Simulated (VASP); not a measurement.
# NbSi2: energy above the lowest point against volume scale, fitted and tested on a withheld row

System: NbSi2, 3 Nb and 6 Si in the cell, space group P6_222. From the study “NbSi2 with PBE: from relaxation to properties”.

Method: PBE; plane waves and PAW (Nb_sv, Si) (VASP 6.6.1). Settings shared by all rows: PAW datasets (Nb_sv, Si), PAW release PBE 64, 5×5×3 k-mesh, ENCUT 400 eV, ISMEAR 0, SIGMA 0.05 eV. Spin-orbit coupling is left out; it would split some degenerate bands. The k-sampling is coarse for a metal, so the Fermi level, pressures and the shape of the cell carry errors. With an odd electron count and no spin the cell is a metal by construction. No search among competing phases was made, and a listed structure need not be the one stable at ambient conditions. All values are for a static lattice at zero temperature.

Results; the value marked ? is withheld:

| volume scale | energy above the lowest point (meV/atom) |
| --- | --- |
| 0.94 | 34.64 |
| 0.96 | ? |
| 0.98 | 4.05 |
| 1 | 0.00 |
| 1.02 | 2.49 |
| 1.04 | 10.84 |
| 1.06 | 24.49 |

Q: What energy above the lowest point should the row at volume scale = 0.96 hold? Fit a suitable law to the other rows.

**Law.** Energy against volume follows the Birch–Murnaghan form, which is a polynomial in the Eulerian strain: third order, a cubic in t = (V/1)^(−2/3) − 1. In symbols, E = c0 + c1 t + c2 t² + c3 t³, with energy above the lowest point in meV/atom.

**Fit.** Least squares on 6 rows gives c0 = 0.006598, c1 = 50.0297, c2 = 18255.6 and c3 = 2016.89.

```csv
volume scale,t,computed,fit,computed − fit
0.94,0.042113,34.64,34.640,0.000
0.98,0.01356,4.05,4.047,0.003
1,0,0.00,0.007,-0.007
1.02,-0.013115,2.49,2.486,0.004
1.04,-0.025808,10.84,10.840,0.000
1.06,-0.038101,24.49,24.490,0.000
```

The slope vanishes at t = -0.001371, so the minimum lies at V = 1 × (1 + t)^(−3/2) = 1.002.

Shape and fractional positions are held, so this modulus can lie above that of a cell free to relax.

**Prediction.** At volume scale = 0.96, t = 0.027588, so the law predicts 15.324 meV/atom. The computed value is 15.30 meV/atom, 0.024 below the prediction. The row lies between fitted rows, so this is an interpolation. The miss is 6.9 times the rms residual of the fit, 0.003.

Measured cost of this study's runs, whether or not they are used above (VASP, SCF, PBE, NbSi2, 9 atoms, k-mesh 5×5×3, cutoff 400 eV): 7 runs, 6.8 to 7.8 s each, on 8 MPI ranks of Intel Xeon 6975P-C (Granite Rapids), shared host.

[Lines on the potential files, build, host, timing and source positions are cut from VASP's logs without a mark.]

[Logs are printed without paths, hosts, clocks, repeated set-up lines and the standing remarks that a program may print on its own settings, such as how far it seeks lower states.]

[Hosts, paths, dates, database ids (printed as entryN), source tags and the programs' standing remarks are cut or masked in the printed files.]

[A measured line is paired with the nearest computed mode of its activity, which favours agreement.]

[In band tables of VASP the shares of atoms and orbitals are scaled to a sum of 1 inside the atoms' spheres.]
